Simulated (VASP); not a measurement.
# TaS2 with PBEsol: from relaxation to properties, part 5 of 7

What structure and properties does PBEsol give TaS2, and how near are they to the measured ones? The start is a cell from a database of measured crystal structures.

VASP 6.6.1, plane waves and PAW; the level of theory is named at each step.

So far. Step 5 (Density of states (PBEsol)): The finer mesh and the other smearing move the Fermi level by +0.02 eV from the 7×7×2 run, a small shift, which tests the Fermi level alone. Of the states within 0.3 eV of the Fermi level, the largest shares in the PAW spheres are Ta d 46 % and S p 15 %. The rest lies in smaller channels or between the spheres. The relaxed cell has a = 3.296, c = 12.255 Å (conventional setting).

**7. Optical spectrum (PBEsol)**

Level of this step: PBEsol; plane waves and PAW (Ta_pv, S) (VASP).

LOPTICS sums transitions from filled to empty bands. NBANDS is raised for it.

INCAR

```
SYSTEM = TaS2
PREC = Accurate
ENCUT = 400
EDIFF = 1E-06
NELM = 100
ISMEAR = 0
SIGMA = 0.05
LREAL = .FALSE.
ALGO = Normal
GGA = PS
NBANDS = 71
LASPH = .TRUE.
LORBIT = 11
LWAVE = .FALSE.
LCHARG = .FALSE.
KPAR = 4
LOPTICS = .TRUE.
NEDOS = 1500
CSHIFT = 0.1
```

POSCAR

```
TaS2
1.0
    3.2957885858      0.0000000000      0.0000000000
   -1.6478942929      2.8542366408      0.0000000000
    0.0000000000      0.0000000000     12.2546584145
Ta S
2 4
Direct
    0.0000000000      0.0000000000      0.2500000000
    0.0000000000      0.0000000000      0.7500000000
    0.3333333333      0.6666666667      0.1228084195
    0.6666666667      0.3333333333      0.6228084195
    0.3333333333      0.6666666667      0.3771915805
    0.6666666667      0.3333333333      0.8771915805
```

KPOINTS

```
Automatic mesh
0
Gamma
10 10 3
0 0 0
```

The projector-augmented-wave data sets are Ta_pv and S (PBE family, release 64).

Started as:

```sh
$ mpirun -np 4 vasp_std
```

Output:

```text
[... set-up lines as in an earlier step ...]
 entering main loop
       N       E                     dE             d eps       ncg     rms          rms(c)
DAV:   1     0.320932927871E+03    0.32093E+03   -0.16493E+04  4040   0.498E+02
DAV:   2    -0.319022121523E+02   -0.35284E+03   -0.33123E+03  4541   0.176E+02
DAV:   3    -0.519094400435E+02   -0.20007E+02   -0.19617E+02  4867   0.426E+01
DAV:   4    -0.520981572801E+02   -0.18872E+00   -0.18857E+00  4752   0.419E+00
DAV:   5    -0.520999996627E+02   -0.18424E-02   -0.18423E-02  4688   0.427E-01    0.286E+01
DAV:   6    -0.495654378164E+02    0.25346E+01   -0.14687E+00  4782   0.692E+00    0.142E+01
DAV:   7    -0.493409562851E+02    0.22448E+00   -0.36014E-01  4235   0.285E+00    0.484E+00
DAV:   8    -0.492948355087E+02    0.46121E-01   -0.20451E-01  4397   0.155E+00    0.119E+00
DAV:   9    -0.492849745523E+02    0.98610E-02   -0.19547E-02  4521   0.584E-01    0.194E-01
DAV:  10    -0.492852883348E+02   -0.31378E-03   -0.42203E-03  4571   0.153E-01    0.243E-01
DAV:  11    -0.492852622700E+02    0.26065E-04   -0.86554E-05  4488   0.350E-02    0.137E-01
DAV:  12    -0.492853116257E+02   -0.49356E-04   -0.75884E-05  4356   0.266E-02    0.352E-02
DAV:  13    -0.492853027562E+02    0.88695E-05   -0.12544E-05  4494   0.156E-02    0.208E-02
DAV:  14    -0.492853027614E+02   -0.51818E-08   -0.20913E-06  4299   0.415E-03
   1 F= -.49285303E+02 E0= -.49281130E+02  d E =-.834549E-02
 optical routines
 imaginary and real dielectric function
 recalculating local potential from charge density
 direction            1
 direction            2
 direction            3
```

The job ended after 52 s (4 MPI ranks of Intel Xeon Platinum 8488C (Sapphire Rapids), shared host; peak memory 1.4 GiB; 3.3 min of CPU time).

From OUTCAR (step 7):

```text
   k-points           NKPTS =     28   k-points in BZ     NKDIM =     28   number of bands    NBANDS=     71

   NELECT =      46.0000    total number of electrons

 E-fermi :   4.6388

 k-point     1 :       0.0000    0.0000    0.0000
  band No.  band energies     occupation
    ...
     18       3.3644      2.00000
     19       3.3644      2.00000
     20       3.3942      2.00000
     21       3.3942      2.00000
     22       4.3125      2.00000
     23       5.1888      0.00000
     24       6.2822      0.00000
     25       7.8885      0.00000
     26       7.8885      0.00000
     27       8.0228      0.00000
    ...

  Total       -0.1362865     -0.1362865      0.1006409      0.0000000      0.0000000      0.0000000
  in kB       -1.8941440     -1.8941440      1.3987318      0.0000000      0.0000000      0.0000000
  external PRESSURE =      -0.7965187 kB  Pullay stress =       0.0000000 kB

 POSITION                                       TOTAL-FORCE (eV/Angst)
 -----------------------------------------------------------------------------------
      0.00000      0.00000      3.06366        -0.000000     -0.000000     -0.000000
      0.00000      0.00000      9.19099        -0.000000     -0.000000     -0.000000
     -0.00000      1.90282      1.50498         0.000000      0.000000     -0.059229
      1.64789      0.95141      7.63230        -0.000000      0.000000     -0.059229
     -0.00000      1.90282      4.62235         0.000000     -0.000000      0.059229
      1.64789      0.95141     10.74968        -0.000000      0.000000      0.059229
 -----------------------------------------------------------------------------------
    total drift:                               -0.000000     -0.000000      0.000000

  FREE ENERGIE OF THE ION-ELECTRON SYSTEM (eV)
  ---------------------------------------------------
  free  energy   TOTEN  =       -49.2853027614 eV

  energy  without entropy=      -49.2769572747  energy(sigma->0) =      -49.28113002

 plasma frequency squared (from intraband transitions) (eV^2)
  --------------------------------------------------------------------------------------
      22.618       0.000       0.000
      -0.000      22.618       0.000
      -0.000       0.000       1.247

[... 8 parts as in an earlier step ...]

[... 8 further parts left out ...]
```

These are independent-particle spectra without excitons or local fields, and fine structure depends on the mesh and on CSHIFT. The intraband (Drude) part is not in this spectrum.

Numbers from this step:

```yaml
bands: 71
irreducible_k_points: 28
energy_at_zero_smearing: -49.28 eV
fermi_energy: 4.639 eV
pressure: -0.07965 GPa
```

The imaginary dielectric function has structure finer than the step of the table below, so its rows give means over 0.5 eV, whole bins alone (the curve runs from 0 to 25.0 eV). Peaks (eV: height): xx 0.14: 15.3, 1.90: 3.76, 3.93: 11.1, 4.79: 13.5, 5.21: 13.3; zz 0.71: 28.2, 6.35: 13.0.

Table of imaginary dielectric function by photon energy; means over each step:

```csv
photon energy (eV),xx,zz
0.5,2.68,13.3
1.0,0.890,11.8
1.5,1.50,2.70
2.0,2.68,1.59
2.5,2.73,1.23
3.0,6.65,2.69
3.5,9.91,3.58
4.0,10.4,3.54
4.5,9.45,5.41
5.0,12.2,9.25
5.5,11.4,10.3
6.0,10.6,11.4
6.5,7.75,12.0
7.0,8.14,10.8
7.5,7.32,8.38
8.0,6.31,8.48
8.5,5.33,8.56
9.0,4.61,8.41
9.5,3.79,6.53
10.0,3.87,4.65
10.5,3.82,4.01
11.0,3.30,3.36
11.5,2.83,3.24
12.0,3.26,2.99
12.5,2.95,2.84
13.0,2.67,2.71
13.5,2.58,2.12
14.0,1.88,1.81
14.5,1.57,1.35
15.0,1.46,1.17
15.5,1.14,1.06
16.0,1.06,0.811
16.5,1.01,0.796
17.0,0.819,0.561
17.5,0.702,0.552
18.0,0.543,0.499
18.5,0.464,0.371
19.0,0.376,0.351
19.5,0.287,0.324
20.0,0.270,0.295
20.5,0.246,0.256
21.0,0.200,0.213
21.5,0.198,0.157
22.0,0.178,0.139
22.5,0.183,0.138
23.0,0.184,0.123
23.5,0.122,0.129
24.0,0.142,0.140
24.5,0.111,0.100
```

The real dielectric function by photon energy:

```csv
photon energy (eV),xx,zz
0,31.5,21.2
1,10.1,-2.59
2,10.2,6.32
3,13.7,10.4
4,7.64,9.73
5,4.54,10.7
6,-0.265,5.32
7,-0.303,0.277
8,-1.43,1.30
9,-1.28,-1.76
10,-0.989,-3.36
11,-1.05,-1.84
12,-1.00,-1.68
13,-1.28,-1.83
14,-1.81,-1.75
15,-1.29,-1.45
16,-0.945,-1.11
17,-0.821,-0.909
18,-0.608,-0.630
19,-0.458,-0.389
20,-0.197,-0.257
21,-0.0391,-0.104
22,0.0994,0.0593
23,0.170,0.194
24,0.278,0.266
```

Force by atom:

```csv
atom,x (eV/Å),y (eV/Å),z (eV/Å),size
Ta1,0.0000,0.0000,0.0000,0.0000
Ta2,0.0000,0.0000,0.0000,0.0000
S3,0.0000,0.0000,-0.0592,0.0592
S4,0.0000,0.0000,-0.0592,0.0592
S5,0.0000,0.0000,0.0592,0.0592
S6,0.0000,0.0000,0.0592,0.0592
```

**8. Bands along the symmetry lines (PBEsol + SOC)**

This step: PBEsol, spin-orbit coupling; plane waves and PAW (Ta_pv, S) (VASP 6.6.1).

The mesh alone shows little of the dispersion and can miss band extrema, so KPOINTS_OPT adds a path through the symmetry points after the self-consistent cycle. Spin-orbit coupling needs spinors and the noncollinear program, where each band holds one electron.

INCAR

```
SYSTEM = TaS2
PREC = Accurate
ENCUT = 400
EDIFF = 1E-06
NELM = 100
ISMEAR = 0
SIGMA = 0.05
LREAL = .FALSE.
ALGO = Normal
GGA = PS
LNONCOLLINEAR = .TRUE.
MAGMOM = 0 0 0 0 0 0 0 0 0 0 0 0 0 0 0 0 0 0
NBANDS = 58
GGA_COMPAT = .FALSE.
LASPH = .TRUE.
LSORBIT = .TRUE.
LMAXMIX = 4
LORBIT = 11
LWAVE = .FALSE.
LCHARG = .FALSE.
KPAR = 4
```

POSCAR is that of step 7.

KPOINTS

```
Automatic mesh
0
Gamma
6 6 2
0 0 0
```

KPOINTS_OPT

```
Line mode
16
Line-mode
Reciprocal
  0.00000000   0.00000000   0.00000000 GAMMA
  0.50000000   0.00000000   0.00000000 M

  0.50000000   0.00000000   0.00000000 M
  0.33333333   0.33333333   0.00000000 K

  0.33333333   0.33333333   0.00000000 K
  0.00000000   0.00000000   0.00000000 GAMMA

  0.00000000   0.00000000   0.00000000 GAMMA
  0.00000000   0.00000000   0.50000000 A

  0.00000000   0.00000000   0.50000000 A
  0.50000000   0.00000000   0.50000000 L

  0.50000000   0.00000000   0.50000000 L
  0.33333333   0.33333333   0.50000000 H

  0.33333333   0.33333333   0.50000000 H
  0.00000000   0.00000000   0.50000000 A

  0.50000000   0.00000000   0.50000000 L
  0.50000000   0.00000000   0.00000000 M

  0.33333333   0.33333333   0.00000000 K
  0.33333333   0.33333333   0.50000000 H
```

Started as:

```sh
$ mpirun -np 4 vasp_ncl
```

Output:

```text
[... set-up lines as in an earlier step ...]
 entering main loop
       N       E                     dE             d eps       ncg     rms          rms(c)
DAV:   1     0.329896313938E+03    0.32990E+03   -0.20365E+04  1752   0.122E+03
DAV:   2    -0.292564609615E+02   -0.35915E+03   -0.34885E+03  1972   0.333E+02
DAV:   3    -0.527771273734E+02   -0.23521E+02   -0.23171E+02  1964   0.797E+01
DAV:   4    -0.534515233795E+02   -0.67440E+00   -0.67053E+00  2024   0.139E+01
DAV:   5    -0.534741626707E+02   -0.22639E-01   -0.22611E-01  2096   0.234E+00    0.287E+01
DAV:   6    -0.509406552570E+02    0.25335E+01   -0.96813E+00  2006   0.170E+01    0.151E+01
DAV:   7    -0.507031147141E+02    0.23754E+00   -0.20010E+00  1926   0.669E+00    0.411E+00
DAV:   8    -0.506757415585E+02    0.27373E-01   -0.30832E-01  1984   0.304E+00    0.148E+00
DAV:   9    -0.506721704692E+02    0.35711E-02   -0.25567E-02  2092   0.808E-01    0.842E-01
DAV:  10    -0.506698255618E+02    0.23449E-02   -0.93743E-03  2050   0.522E-01    0.355E-01
DAV:  11    -0.506698193741E+02    0.61877E-05   -0.11870E-03  2108   0.190E-01    0.923E-02
DAV:  12    -0.506698240677E+02   -0.46936E-05   -0.33655E-04  2068   0.990E-02    0.374E-02
DAV:  13    -0.506698389465E+02   -0.14879E-04   -0.67310E-05  2024   0.504E-02    0.195E-02
DAV:  14    -0.506698381259E+02    0.82060E-06   -0.46227E-06  1932   0.152E-02
   1 F= -.50669838E+02 E0= -.50665667E+02  d E =-.834130E-02  mag=     0.0000    -0.0000    -0.0000
 Start KPOINTS_OPT (optional k-point list driver)
k-point batch [1-14\144]
       N       E                     dE             ncg
DAV:   1     0.449286050938E+03   -0.71191E+04     1744
DAV:   2    -0.481446875486E+04   -0.52638E+04     1940
DAV:   3    -0.519315182405E+04   -0.37868E+03     2024
DAV:   4    -0.520647127821E+04   -0.13319E+02     2040
DAV:   5    -0.520698516467E+04   -0.51389E+00     2204
DAV:   6    -0.520700047529E+04   -0.15311E-01     2072
DAV:   7    -0.520700110256E+04   -0.62727E-03     2272
DAV:   8    -0.520700112479E+04   -0.22234E-04     1976
DAV:   9    -0.520700112606E+04   -0.12667E-05     1504
DAV:  10    -0.520700112617E+04   -0.10440E-06     1288
[...]
k-point batch [141-144\144]
       N       E                     dE             ncg
DAV:   1     0.159725516403E+05   -0.65735E+04      512
DAV:   2     0.146400102289E+05   -0.13325E+04      568
DAV:   3     0.145644806026E+05   -0.75530E+02      568
DAV:   4     0.145625973586E+05   -0.18832E+01      576
DAV:   5     0.145625530445E+05   -0.44314E-01      568
DAV:   6     0.145625512767E+05   -0.17678E-02      584
DAV:   7     0.145625511986E+05   -0.78097E-04      592
DAV:   8     0.145625511968E+05   -0.17449E-05      544
DAV:   9     0.145625511968E+05   -0.73722E-07      336
```

Elapsed: 7.2 min, on 4 MPI ranks; peak memory 1.9 GiB; 28 min of CPU time.

From OUTCAR (step 8):

```text
   k-points           NKPTS =     14   k-points in BZ     NKDIM =     14   number of bands    NBANDS=     58

   NELECT =      46.0000    total number of electrons

 E-fermi :   4.6015

 k-point     1 :       0.0000    0.0000    0.0000
  band No.  band energies     occupation
    ...
     40       3.4283      1.00000
     41       3.4595      1.00000
     42       3.4595      1.00000
     43       4.3126      1.00000
     44       4.3126      1.00000
     45       5.1812      0.00000
     46       5.1812      0.00000
     47       6.2616      0.00000
     48       6.2616      0.00000
     49       7.7987      0.00000
    ...

  Total        0.0026734      0.0026734      0.1843236      0.0000000      0.0000000      0.0000000
  in kB        0.0371561      0.0371561      2.5617748      0.0000000      0.0000000      0.0000000
  external PRESSURE =       0.8786957 kB  Pullay stress =       0.0000000 kB

 POSITION                                       TOTAL-FORCE (eV/Angst)
 -----------------------------------------------------------------------------------
      0.00000      0.00000      3.06366        -0.000000     -0.000000      0.000000
      0.00000      0.00000      9.19099        -0.000000     -0.000000      0.000000
     -0.00000      1.90282      1.50498        -0.000000     -0.000000     -0.054419
      1.64789      0.95141      7.63230         0.000000     -0.000000     -0.054419
     -0.00000      1.90282      4.62235        -0.000000      0.000000      0.054419
      1.64789      0.95141     10.74968         0.000000     -0.000000      0.054419
 -----------------------------------------------------------------------------------
    total drift:                               -0.000000      0.000000      0.000000

  FREE ENERGIE OF THE ION-ELECTRON SYSTEM (eV)
  ---------------------------------------------------
  free  energy   TOTEN  =       -50.6698381259 eV

  energy  without entropy=      -50.6614968215  energy(sigma->0) =      -50.66566747

 Spin-Orbit-Coupling matrix elements
 Ion:    1  E_soc:     -1.3643941
 Ion:    2  E_soc:     -1.3643941
 Ion:    3  E_soc:     -0.0044594
 Ion:    4  E_soc:     -0.0044594
 Ion:    5  E_soc:     -0.0044594
 Ion:    6  E_soc:     -0.0044594

 magnetization (x)
# of ion       s       p       d       tot
------------------------------------------
    1        0.000   0.000  -0.000  -0.000
    2        0.000   0.000   0.000   0.000
    3       -0.000   0.000   0.000   0.000
    4        0.000  -0.000   0.000  -0.000
    5        0.000  -0.000   0.000  -0.000
    6       -0.000   0.000   0.000   0.000
--------------------------------------------------
tot         -0.000   0.000  -0.000  -0.000

 magnetization (y)
# of ion       s       p       d       tot
------------------------------------------
    1        0.000  -0.000   0.000   0.000
    2       -0.000   0.000  -0.000  -0.000
    3        0.000   0.000   0.000   0.000
    4       -0.000  -0.000   0.000  -0.000
    5       -0.000   0.000   0.000   0.000
    6        0.000   0.000   0.000   0.000
--------------------------------------------------
tot         -0.000   0.000  -0.000   0.000

 magnetization (z)
# of ion       s       p       d       tot
------------------------------------------
    1        0.000   0.000   0.000   0.000
    2        0.000   0.000   0.000   0.000
    3        0.000   0.000   0.000   0.000
    4        0.000   0.000   0.000   0.000
    5        0.000   0.000   0.000   0.000
    6        0.000   0.000   0.000   0.000
--------------------------------------------------
tot          0.000   0.000   0.000   0.000

[... 7 parts as in an earlier step ...]

[... 9 further parts left out ...]
```

Numbers from this step:

- bands: 58
- irreducible k-points: 14
- free energy (TOTEN): -50.6698 eV
- energy at zero smearing: -50.6657 eV
- Fermi energy: 4.601 eV
- pressure: 0.08787 GPa

On-site spin-orbit energy by atom:

```csv
atom,on-site spin-orbit energy (eV)
Ta1,-1.36
Ta2,-1.36
S3,0.00
S4,0.00
S5,0.00
S6,0.00
```

Electronic bands along the path, in eV, zero at the Fermi level; # counts the bands kept:

```csv
point,#21,#22,#23,#24,#25,#26,#27,#28
Γ,-1.14,-1.14,-0.29,-0.29,0.58,0.58,1.66,1.66
0.53 of the way,-1.59,-1.59,-0.63,-0.63,-0.24,-0.24,0.04,0.04
M,-1.14,-1.14,-0.91,-0.91,-0.42,-0.42,-0.09,-0.09
0.47 of the way,-2.02,-2.02,-1.22,-1.22,0.00,0.00,0.37,0.37
K,-1.89,-1.89,-1.84,-1.84,0.57,0.57,0.91,0.91
0.53 of the way,-1.31,-1.31,-0.54,-0.54,-0.08,-0.08,0.07,0.07
Γ,-1.14,-1.14,-0.29,-0.29,0.58,0.58,1.66,1.66
0.47 of the way,-1.15,-1.15,-0.72,-0.72,0.90,0.90,1.59,1.59
A,-1.16,-1.16,-1.16,-1.16,1.34,1.34,1.34,1.34
0.47 of the way,-1.21,-1.21,-1.21,-1.21,0.17,0.17,0.17,0.17
L,-1.16,-1.16,-1.16,-1.16,-0.17,-0.17,-0.17,-0.17
0.47 of the way,-1.64,-1.64,-1.64,-1.64,0.10,0.10,0.35,0.35
H,-1.86,-1.86,-1.80,-1.80,0.60,0.60,0.93,0.93
0.47 of the way,-1.06,-1.06,-1.03,-1.03,-0.20,-0.20,-0.02,-0.02
A,-1.16,-1.16,-1.16,-1.16,1.34,1.34,1.34,1.34
jump to L,-1.16,-1.16,-1.16,-1.16,-0.17,-0.17,-0.17,-0.17
0.53 of the way,-1.23,-1.23,-1.04,-1.04,-0.31,-0.31,-0.11,-0.11
M,-1.14,-1.14,-0.91,-0.91,-0.42,-0.42,-0.09,-0.09
jump to K,-1.89,-1.89,-1.84,-1.84,0.57,0.57,0.91,0.91
0.53 of the way,-1.87,-1.87,-1.82,-1.82,0.58,0.58,0.92,0.92
H,-1.86,-1.86,-1.80,-1.80,0.60,0.60,0.93,0.93
```

Of the projections kept (Ta, S), the largest for each band there; the rest of the weight can lie on other orbitals:

```csv
point,#21,#22,#23,#24,#25,#26,#27,#28
Γ,S 0.58,S 0.58,S 0.95,S 0.95,Ta 0.84,Ta 0.84,Ta 0.71,Ta 0.71
M,S 0.83,S 0.83,S 0.84,S 0.84,Ta 0.76,Ta 0.76,Ta 0.68,Ta 0.68
K,S 0.71,S 0.71,S 0.72,S 0.72,Ta 0.81,Ta 0.81,Ta 0.78,Ta 0.78
Γ,S 0.58,S 0.58,S 0.95,S 0.95,Ta 0.84,Ta 0.84,Ta 0.71,Ta 0.71
A,S 0.59,S 0.59,S 0.59,S 0.59,Ta 0.69,Ta 0.69,Ta 0.69,Ta 0.69
L,S 0.86,S 0.86,S 0.86,S 0.86,Ta 0.66,Ta 0.66,Ta 0.66,Ta 0.66
```

Force by atom:

```csv
atom,x (eV/Å),y (eV/Å),z (eV/Å),size
Ta1,0.0000,0.0000,0.0000,0.0000
Ta2,0.0000,0.0000,0.0000,0.0000
S3,0.0000,0.0000,-0.0544,0.0544
S4,0.0000,0.0000,-0.0544,0.0544
S5,0.0000,0.0000,0.0544,0.0544
S6,0.0000,0.0000,0.0544,0.0544
```

There is no gap at this level.

Of the bands kept, 4 cross the Fermi level on this path (spinor bands, one electron each).

(Part 5 of 7 ends here.)

[Lines on the potential files, build, host, timing and source positions are cut from VASP's logs without a mark.]

[Logs are printed without paths, hosts, clocks, repeated set-up lines and the standing remarks that a program may print on its own settings, such as how far it seeks lower states.]

[Hosts, paths, dates, database ids (printed as entryN), source tags and the programs' standing remarks are cut or masked in the printed files.]

[A measured line is paired with the nearest computed mode of its activity, which favours agreement.]

[In band tables of VASP the shares of atoms and orbitals are scaled to a sum of 1 inside the atoms' spheres.]
